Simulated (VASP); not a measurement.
**TaC (Tantalcarbide): input slips in a phonon run and what they do**

Some phonon runs on TaC (Tantalcarbide) get a fault in the input on purpose. Which of them show, and how? The starting structure is a measured crystal structure from the Crystallography Open Database.

Method: Kohn-Sham DFT with plane waves and PAW; LDA, in VASP 6.6.1.

### Step 1. The starting structure

Symmetry: Fm-3m, No. 225, cubic system. Conventional cell: a = 4.454 Å, b = 4.454 Å, c = 4.454 Å, α = 90.00°, β = 90.00°, γ = 90.00°. Nearest to Ta lie 6 C at 2.23 Å. Nearest to C lie 6 Ta at 2.23 Å. Farther neighbours are not listed.

### Step 2. Reference modes

The cell comes from a relaxation at this level, not shown (21.61 Å³).

Input file INCAR:

```
SYSTEM = TaC
PREC = Accurate
ENCUT = 520
EDIFF = 1E-08
NELM = 100
ISMEAR = 1
SIGMA = 0.15
LREAL = .FALSE.
ALGO = Normal
GGA = CA
NBANDS = 13
LASPH = .TRUE.
LORBIT = 11
LWAVE = .FALSE.
LCHARG = .FALSE.
KPAR = 8
IBRION = 8
ISIF = 2
```

Input file POSCAR:

```
TaC
1.0
    0.0000000000      2.2108155013      2.2108155013
    2.2108155013      0.0000000000      2.2108155013
    2.2108155013      2.2108155013      0.0000000000
Ta C
1 1
Direct
    0.0000000000      0.0000000000      0.0000000000
    0.5000000000      0.5000000000      0.5000000000
```

Input file KPOINTS:

```
Automatic mesh
0
Gamma
18 18 18
0 0 0
```

PAW data sets: Ta_pv and C (LDA family, release 64).

Launch:

```
$ mpirun -np 8 vasp_std
```

Output:

```text
[banner, memory and clock lines left out]
running    8 mpi-ranks, on    1 nodes
 distrk:  each k-point on    1 cores,    8 groups
 distr:  one band on    1 cores,    1 groups

 POSCAR found type information on POSCAR TaC
 POSCAR found :  2 types and       2 ions
|                                                                             |
|           W    W    AA    RRRRR   N    N  II  N    N   GGGG   !!!           |
|           W    W   A  A   R    R  NN   N  II  NN   N  G    G  !!!           |
|           W    W  A    A  R    R  N N  N  II  N N  N  G       !!!           |
|           W WW W  AAAAAA  RRRRR   N  N N  II  N  N N  G  GGG   !            |
|           WW  WW  A    A  R   R   N   NN  II  N   NN  G    G                |
|           W    W  A    A  R    R  N    N  II  N    N   GGGG   !!!           |
|                                                                             |
|     For optimal performance we recommend to set                             |
|       NCORE = 2 up to number-of-cores-per-socket                            |
|     NCORE specifies how many cores store one orbital (NPAR=cpu/NCORE).      |
|     This setting can greatly improve the performance of VASP for DFT.       |
|     The default, NCORE=1 might be grossly inefficient on modern             |
|     multi-core architectures or massively parallel machines. Do your        |
|     Unfortunately you need to use the default for GW and RPA                |
|     calculations (for HF NCORE is supported but not extensively tested      |
|     yet).                                                                   |
|                                                                             |

 LDA part: xc-table for (Slater(with rela. corr.)+CA(PZ))
 , standard interpolation
 POSCAR, INCAR and KPOINTS ok, starting setup
 FFT: planning ... GRIDC
 FFT: planning ... GRID_SOFT
 FFT: planning ... GRID
 WAVECAR not read
 entering main loop
       N       E                     dE             d eps       ncg     rms          rms(c)
DAV:   1     0.766332714494E+02    0.76633E+02   -0.79647E+03  5078   0.113E+03
DAV:   2    -0.251002463658E+02   -0.10173E+03   -0.96954E+02  6093   0.296E+02
DAV:   3    -0.277630202953E+02   -0.26628E+01   -0.26298E+01  6241   0.433E+01
DAV:   4    -0.277844416082E+02   -0.21421E-01   -0.21295E-01  5580   0.404E+00
DAV:   5    -0.277845957737E+02   -0.15417E-03   -0.15415E-03  6201   0.311E-01    0.255E+01
DAV:   6    -0.243702487105E+02    0.34143E+01   -0.93710E+00  5897   0.271E+01    0.944E+00
DAV:   7    -0.243226019344E+02    0.47647E-01   -0.44854E-01  5950   0.522E+00    0.609E+00
DAV:   8    -0.242897856654E+02    0.32816E-01   -0.10476E-01  6015   0.233E+00    0.103E+00
DAV:   9    -0.242852344779E+02    0.45512E-02   -0.12084E-02  5865   0.675E-01    0.114E-01
DAV:  10    -0.242852169156E+02    0.17562E-04   -0.73257E-04  6221   0.327E-01    0.552E-02
DAV:  11    -0.242851385051E+02    0.78410E-04   -0.12849E-04  6005   0.970E-02    0.993E-03
DAV:  12    -0.242851388108E+02   -0.30574E-06   -0.16625E-05  6115   0.339E-02    0.495E-03
DAV:  13    -0.242851386799E+02    0.13093E-06   -0.17039E-07  6200   0.395E-03    0.461E-03
DAV:  14    -0.242851385527E+02    0.12725E-06   -0.30341E-07  5940   0.352E-03    0.481E-04
DAV:  15    -0.242851385551E+02   -0.24031E-08   -0.91283E-09  3784   0.759E-04
   1 F= -.24285139E+02 E0= -.24284344E+02  d E =-.238311E-02
 Linear response reoptimize wavefunctions to high precision
DAV:   1    -0.242851385557E+02   -0.62209E-09   -0.11217E-09  4389   0.254E-04
DAV:   2    -0.242851385557E+02   -0.20464E-10   -0.11917E-10  2805   0.851E-05
 Linear response DOF=           2
 Linear response progress:
  Degree of freedom:   1/  2
       N       E                     dE             d eps       ncg     rms          rms(c)
RMM:   1    -0.139594569925E+00   -0.13959E+00    0.10849E+01 12905   0.259E+01
RMM:   2    -0.168866425804E+00   -0.29272E-01   -0.29238E-02 19900   0.159E+00    0.120E-01
RMM:   3    -0.167875563688E+00    0.99086E-03   -0.13116E-03 22681   0.248E-01    0.584E-02
RMM:   4    -0.167178521374E+00    0.69704E-03   -0.22663E-04 24353   0.109E-01    0.211E-02
RMM:   5    -0.166971947765E+00    0.20657E-03   -0.23012E-05 24580   0.275E-02    0.403E-03
RMM:   6    -0.166965557397E+00    0.63904E-05   -0.36606E-06 24281   0.920E-03    0.104E-03
RMM:   7    -0.166961811983E+00    0.37454E-05   -0.23959E-06 25498   0.307E-03    0.379E-04
RMM:   8    -0.166963000836E+00   -0.11889E-05   -0.98451E-07 25488   0.128E-03    0.136E-04
RMM:   9    -0.166964168712E+00   -0.11679E-05   -0.63354E-07 25756   0.585E-04    0.526E-05
RMM:  10    -0.166964702503E+00   -0.53379E-06   -0.30573E-07 23862   0.327E-04    0.210E-05
RMM:  11    -0.166964876602E+00   -0.17410E-06   -0.12425E-07 26067   0.174E-04    0.914E-06
RMM:  12    -0.166964955676E+00   -0.79074E-07   -0.94572E-08 25942   0.933E-05    0.172E-06
RMM:  13    -0.166964964061E+00   -0.83853E-08   -0.35812E-08 24818   0.537E-05    0.198E-06
 first order change of Fermi-energy   0.21718E-03
 force on displaced ion       1 direction 1 : -13.393   0.000   0.000
 Linear response progress:
  Degree of freedom:   2/  2
       N       E                     dE             d eps       ncg     rms          rms(c)
RMM:   1    -0.124669008462E+00   -0.12467E+00    0.25030E-02 27293   0.217E+00
RMM:   2    -0.119604913367E+00    0.50641E-02   -0.34666E-03 21523   0.405E-01    0.160E-01
RMM:   3    -0.119863389319E+00   -0.25848E-03   -0.92631E-04 18835   0.190E-01    0.743E-02
RMM:   4    -0.120732904441E+00   -0.86952E-03   -0.49674E-04 19863   0.132E-01    0.164E-02
RMM:   5    -0.120757369036E+00   -0.24465E-04   -0.20242E-05 22223   0.344E-02    0.345E-03
RMM:   6    -0.120769350286E+00   -0.11981E-04   -0.15839E-06 22550   0.787E-03    0.128E-03
RMM:   7    -0.120759679335E+00    0.96710E-05   -0.18076E-07 22688   0.238E-03    0.234E-04
RMM:   8    -0.120761933209E+00   -0.22539E-05   -0.64364E-08 23455   0.792E-04    0.117E-04
RMM:   9    -0.120760966946E+00    0.96626E-06    0.17261E-08 22982   0.282E-04    0.180E-05
RMM:  10    -0.120760776596E+00    0.19035E-06   -0.23492E-08 25315   0.949E-05    0.801E-06
RMM:  11    -0.120760841566E+00   -0.64970E-07   -0.11295E-08 23759   0.305E-05    0.185E-06
RMM:  12    -0.120760864405E+00   -0.22839E-07    0.27061E-09 23829   0.110E-05    0.563E-07
RMM:  13    -0.120760865915E+00   -0.15107E-08   -0.14014E-09 15395   0.356E-06    0.319E-07
 first order change of Fermi-energy   0.12817E-03
 force on displaced ion       2 direction 1 : -13.393   0.000   0.000
 Linear response finished
```

Wall time 44 s (8 MPI ranks of AMD EPYC 9R45, shared host); peak memory 3 GiB; 4.7 min of CPU time.

Lines that name or quote the potential files are left out of all logs, and their timing lines are given in words.

Parts of OUTCAR (step 2):

```text
ion  position               nearest neighbor table
   1  0.000  0.000  0.000-   2 2.21   2 2.21   2 2.21   2 2.21   2 2.21   2 2.21
   2  0.500  0.500  0.500-   1 2.21   1 2.21   1 2.21   1 2.21   1 2.21   1 2.21

  LATTYP: Found a face centered cubic cell.
 ALAT       =     4.4216310026

 Subroutine GETGRP returns: Found 48 space group operations
 (whereof 48 operations were pure point group operations)

The static configuration has the point symmetry O_h .

 Found    195 irreducible k-points:

   k-points           NKPTS =    195   k-points in BZ     NKDIM =    195   number of bands    NBANDS=     13

   dimension x,y,z NGX =    24 NGY =   24 NGZ =   24
   dimension x,y,z NGXF=    48 NGYF=   48 NGZF=   48

   ENCUT  =  520.0 eV  38.22 Ry    6.18 a.u.   5.81  5.81  5.81*2*pi/ulx,y,z

   NELECT =      15.0000    total number of electrons

 k-points in reciprocal lattice and weights: Automatic mesh
   0.00000000  0.00000000  0.00000000       0.000
   0.05555556  0.00000000  0.00000000       0.001
   0.11111111  0.00000000  0.00000000       0.001
   0.16666667  0.00000000  0.00000000       0.001
   0.22222222  0.00000000  0.00000000       0.001
   0.27777778  0.00000000  0.00000000       0.001
   0.33333333  0.00000000  0.00000000       0.001
   0.38888889  0.00000000  0.00000000       0.001
   0.44444444  0.00000000  0.00000000       0.001
[...]
-0.27777778  0.44444444  0.22222222       0.004
  -0.27777778  0.50000000  0.22222222       0.002

 average (electrostatic) potential at core
       1 -35.3147       2 -50.6669

  Total        0.0002717      0.0002717      0.0002717      0.0000000      0.0000000     -0.0000000
  in kB        0.0201423      0.0201423      0.0201423      0.0000000      0.0000000     -0.0000000
  external PRESSURE =       0.0201423 kB  Pullay stress =       0.0000000 kB

  energy-cutoff  :      520.00
  volume of cell :       21.61
      direct lattice vectors                 reciprocal lattice vectors
     0.000000000  2.210815501  2.210815501    -0.226160889  0.226160889  0.226160889
     2.210815501  0.000000000  2.210815501     0.226160889 -0.226160889  0.226160889
     2.210815501  2.210815501  0.000000000     0.226160889  0.226160889 -0.226160889

 POSITION                                       TOTAL-FORCE (eV/Angst)
 -----------------------------------------------------------------------------------
      0.00000      0.00000      0.00000        -0.000000     -0.000000      0.000000
      2.21082      2.21082      2.21082         0.000000      0.000000      0.000000
 -----------------------------------------------------------------------------------
    total drift:                                0.000000     -0.000000     -0.000000

 Eigenvectors and eigenvalues of the dynamical matrix
 ----------------------------------------------------

   1 f  =   17.047232 THz   107.110920 2PiTHz  568.634467 cm-1    70.501657 meV
             X         Y         Z           dx          dy          dz
      0.000000  0.000000  0.000000     0.000000    0.000000   -0.249497
      2.210816  2.210816  2.210816     0.000000    0.000000    0.968376

   2 f  =   17.047232 THz   107.110920 2PiTHz  568.634467 cm-1    70.501657 meV
             X         Y         Z           dx          dy          dz
      0.000000  0.000000  0.000000     0.249497   -0.000000    0.000000
      2.210816  2.210816  2.210816    -0.968376   -0.000000    0.000000

   3 f  =   17.047232 THz   107.110920 2PiTHz  568.634467 cm-1    70.501657 meV
             X         Y         Z           dx          dy          dz
      0.000000  0.000000  0.000000     0.000000    0.249497   -0.000000
      2.210816  2.210816  2.210816     0.000000   -0.968376    0.000000

   4 f/i=    0.000085 THz     0.000535 2PiTHz    0.002841 cm-1     0.000352 meV
             X         Y         Z           dx          dy          dz
      0.000000  0.000000  0.000000     0.075952    0.090234   -0.961166
      2.210816  2.210816  2.210816     0.019569    0.023248   -0.247640

   5 f/i=    0.000085 THz     0.000535 2PiTHz    0.002841 cm-1     0.000352 meV
             X         Y         Z           dx          dy          dz
      0.000000  0.000000  0.000000     0.876662    0.397313    0.106574
      2.210816  2.210816  2.210816     0.225867    0.102366    0.027458

   6 f/i=    0.000085 THz     0.000535 2PiTHz    0.002841 cm-1     0.000352 meV
             X         Y         Z           dx          dy          dz
      0.000000  0.000000  0.000000    -0.404286    0.878494    0.050526
      2.210816  2.210816  2.210816    -0.104162    0.226340    0.013018

 ELASTIC MODULI CONTR FROM IONIC RELAXATION (kBar)
 Direction    XX          YY          ZZ          XY          YZ          ZX
 --------------------------------------------------------------------------------
 XX           0.0000      0.0000      0.0000      0.0000      0.0000      0.0000
 YY           0.0000      0.0000      0.0000      0.0000      0.0000      0.0000
 ZZ           0.0000      0.0000      0.0000      0.0000      0.0000      0.0000
 XY           0.0000      0.0000      0.0000      0.0000      0.0000      0.0000
 YZ           0.0000      0.0000      0.0000      0.0000      0.0000      0.0000
 ZX           0.0000      0.0000      0.0000      0.0000      0.0000      0.0000
 --------------------------------------------------------------------------------
```

This run has no spin polarisation. Its electron count is odd, so without a moment it is a metal by construction. Energies printed during the response cycles are not total energies of the cell.

Reference: the zone-centre mode is T1u 568.6 cm⁻¹.

### Step 3. Modes with finite displacements, else as the reference

Against step 2 the input has IBRION = 6, NFREE = 2 and POTIM = 0.015 (also changed: NSW).

Changes to INCAR since step 2:

```diff
@@ -16,3 +16,6 @@
 KPAR = 8
-IBRION = 8
+IBRION = 6
+NFREE = 2
+POTIM = 0.015
+NSW = 1
 ISIF = 2
```

POSCAR is that of step 2.

KPOINTS is that of step 2.

Launch:

```
$ mpirun -np 8 vasp_std
```

Output:

```text
[banner, memory and clock lines left out]
running    8 mpi-ranks, on    1 nodes
[...]
[... a notice as in an earlier step ...]

 LDA part: xc-table for (Slater(with rela. corr.)+CA(PZ))
 , standard interpolation
 POSCAR, INCAR and KPOINTS ok, starting setup
[...]
entering main loop
       N       E                     dE             d eps       ncg     rms          rms(c)
[... 15 cycles as in an earlier step ...]
   1 F= -.24285139E+02 E0= -.24284344E+02  d E =-.238311E-02
[... from here on, the cycles between the ionic steps are left out ...]
   2 F= -.24283633E+02 E0= -.24282839E+02  d E =-.238492E-02
   3 F= -.24283633E+02 E0= -.24282839E+02  d E =-.238492E-02
   4 F= -.24283633E+02 E0= -.24282839E+02  d E =-.238492E-02
   5 F= -.24283633E+02 E0= -.24282839E+02  d E =-.238491E-02
 Finite differences progress:
  Degree of freedom:   2/  2
  Displacement:        2/  2
  Total:               4/  4
```

Run time: 23 s. Hardware: 8 MPI ranks; peak memory 2.5 GiB.

Parts of OUTCAR (step 3):

```text
  Total        0.0145579      0.0003450      0.0003450      0.0000000      0.0000000      0.0000000
  in kB        1.0792471      0.0255734      0.0255734      0.0000000      0.0000000      0.0000000
  external PRESSURE =       0.3767980 kB  Pullay stress =       0.0000000 kB

 POSITION                                       TOTAL-FORCE (eV/Angst)
 -----------------------------------------------------------------------------------
      0.00000      0.00000      0.00000        -0.200313      0.000000      0.000000
      2.19582      2.21082      2.21082         0.200313      0.000000      0.000000
 -----------------------------------------------------------------------------------
    total drift:                               -0.000017     -0.000000     -0.000000

  FREE ENERGIE OF THE ION-ELECTRON SYSTEM (eV)
  ---------------------------------------------------
  free  energy   TOTEN  =       -24.2836334991 eV

  energy  without entropy=      -24.2812485924  energy(sigma->0) =      -24.28283853

[... 2 parts as in an earlier step ...]

[... 1 further part left out ...]
[key lines of the parts left out:]
E-fermi :   8.5138
```

The last energy, forces and stress in OUTCAR belong to the last displaced cell, not to that of POSCAR.

With finite displacements, else as the reference the mode is T1u 567.8 cm⁻¹, -0.8 cm⁻¹ from the reference.

### Step 4. Modes with a structure that was not relaxed

A slip made on purpose: a structure that was not relaxed. Against step 2 the input has another starting structure (also changed: NELM).

Changes to INCAR since step 3:

```diff
@@ -4,3 +4,3 @@
 EDIFF = 1E-08
-NELM = 100
+NELM = 60
 ISMEAR = 1
@@ -16,6 +16,3 @@
 KPAR = 8
-IBRION = 6
-NFREE = 2
-POTIM = 0.015
-NSW = 1
+IBRION = 8
 ISIF = 2
```

Input file POSCAR:

```
TaC
1.0
    0.0000000000      2.2270000000      2.2270000000
    2.2270000000      0.0000000000      2.2270000000
    2.2270000000      2.2270000000      0.0000000000
Ta C
1 1
Direct
    0.0000000000      0.0000000000      0.0000000000
    0.5000000000      0.5000000000      0.5000000000
```

KPOINTS is that of step 3.

Launch:

```
$ mpirun -np 8 vasp_std
```

Output:

```text
[... set-up lines as in an earlier step ...]
 entering main loop
       N       E                     dE             d eps       ncg     rms          rms(c)
DAV:   1     0.775998359357E+02    0.77600E+02   -0.79693E+03  5086   0.113E+03
DAV:   2    -0.250717637451E+02   -0.10267E+03   -0.98242E+02  6165   0.297E+02
DAV:   3    -0.277552014741E+02   -0.26834E+01   -0.26557E+01  6151   0.435E+01
DAV:   4    -0.277754313954E+02   -0.20230E-01   -0.20225E-01  5610   0.401E+00
[...]
DAV:  13    -0.242740001293E+02    0.42328E-07   -0.11744E-07  6105   0.326E-03    0.472E-03
DAV:  14    -0.242739999722E+02    0.15708E-06   -0.34372E-07  5955   0.370E-03    0.518E-04
DAV:  15    -0.242739999760E+02   -0.37739E-08   -0.13129E-08  4369   0.888E-04
   1 F= -.24274000E+02 E0= -.24273193E+02  d E =-.242141E-02
 Linear response reoptimize wavefunctions to high precision
DAV:   1    -0.242739999767E+02   -0.68917E-09   -0.79415E-10  4177   0.207E-04
DAV:   2    -0.242739999767E+02   -0.25466E-10   -0.91986E-11  2695   0.754E-05
 Linear response DOF=           2
 Linear response progress:
[...]
RMM:  14    -0.167766903916E+00   -0.27371E-07   -0.23111E-08 23003   0.359E-05    0.737E-07
RMM:  15    -0.167766887936E+00    0.15979E-07   -0.13795E-08 19411   0.222E-05    0.858E-07
RMM:  16    -0.167766887470E+00    0.46577E-09   -0.76354E-09 11568   0.135E-05    0.116E-06
 first order change of Fermi-energy   0.23885E-03
 force on displaced ion       1 direction 1 : -12.277   0.000   0.000
 Linear response progress:
  Degree of freedom:   2/  2
       N       E                     dE             d eps       ncg     rms          rms(c)
RMM:   1    -0.123851250651E+00   -0.12385E+00    0.27349E-02 27321   0.215E+00
RMM:   2    -0.119086666136E+00    0.47646E-02   -0.34154E-03 21534   0.399E-01    0.156E-01
RMM:   3    -0.119358235281E+00   -0.27157E-03   -0.89326E-04 18870   0.185E-01    0.725E-02
RMM:   4    -0.120206345082E+00   -0.84811E-03   -0.47620E-04 19945   0.129E-01    0.164E-02
[...]
RMM:  11    -0.120231210086E+00   -0.65668E-07   -0.71492E-09 23743   0.300E-05    0.189E-06
RMM:  12    -0.120231227740E+00   -0.17654E-07    0.26156E-09 23680   0.102E-05    0.531E-07
RMM:  13    -0.120231228504E+00   -0.76447E-09   -0.10170E-09 14388   0.346E-06    0.311E-07
 first order change of Fermi-energy   0.12373E-03
 force on displaced ion       2 direction 1 : -12.277   0.000   0.000
 Linear response finished
```

Elapsed: 37 s, on 8 MPI ranks; peak memory 3.1 GiB; 4.8 min of CPU time.

OUTCAR, selected parts (step 4):

```text
  Total       -1.0313497     -1.0313497     -1.0313497     -0.0000000     -0.0000000     -0.0000000
  in kB      -74.8041791    -74.8041791    -74.8041791     -0.0000000     -0.0000000     -0.0000000
  external PRESSURE =     -74.8041791 kB  Pullay stress =       0.0000000 kB

 POSITION                                       TOTAL-FORCE (eV/Angst)
 -----------------------------------------------------------------------------------
      0.00000      0.00000      0.00000        -0.000000     -0.000000     -0.000000
      2.22700      2.22700      2.22700         0.000000      0.000000      0.000000
 -----------------------------------------------------------------------------------
    total drift:                                0.000000     -0.000000     -0.000000

[... 1 part as in an earlier step ...]

[... 1 further part left out ...]
```

With a structure that was not relaxed the mode is T1u 544.4 cm⁻¹, -24.2 cm⁻¹ from the reference.

[end of part 1 of 2]

[Lines on the potential files, build, host, timing and source positions are cut from VASP's logs without a mark.]

[Logs are printed without paths, hosts, clocks, repeated set-up lines and the standing remarks that a program may print on its own settings, such as how far it seeks lower states.]

[Hosts, paths, dates, database ids (printed as entryN), source tags and the programs' standing remarks are cut or masked in the printed files.]
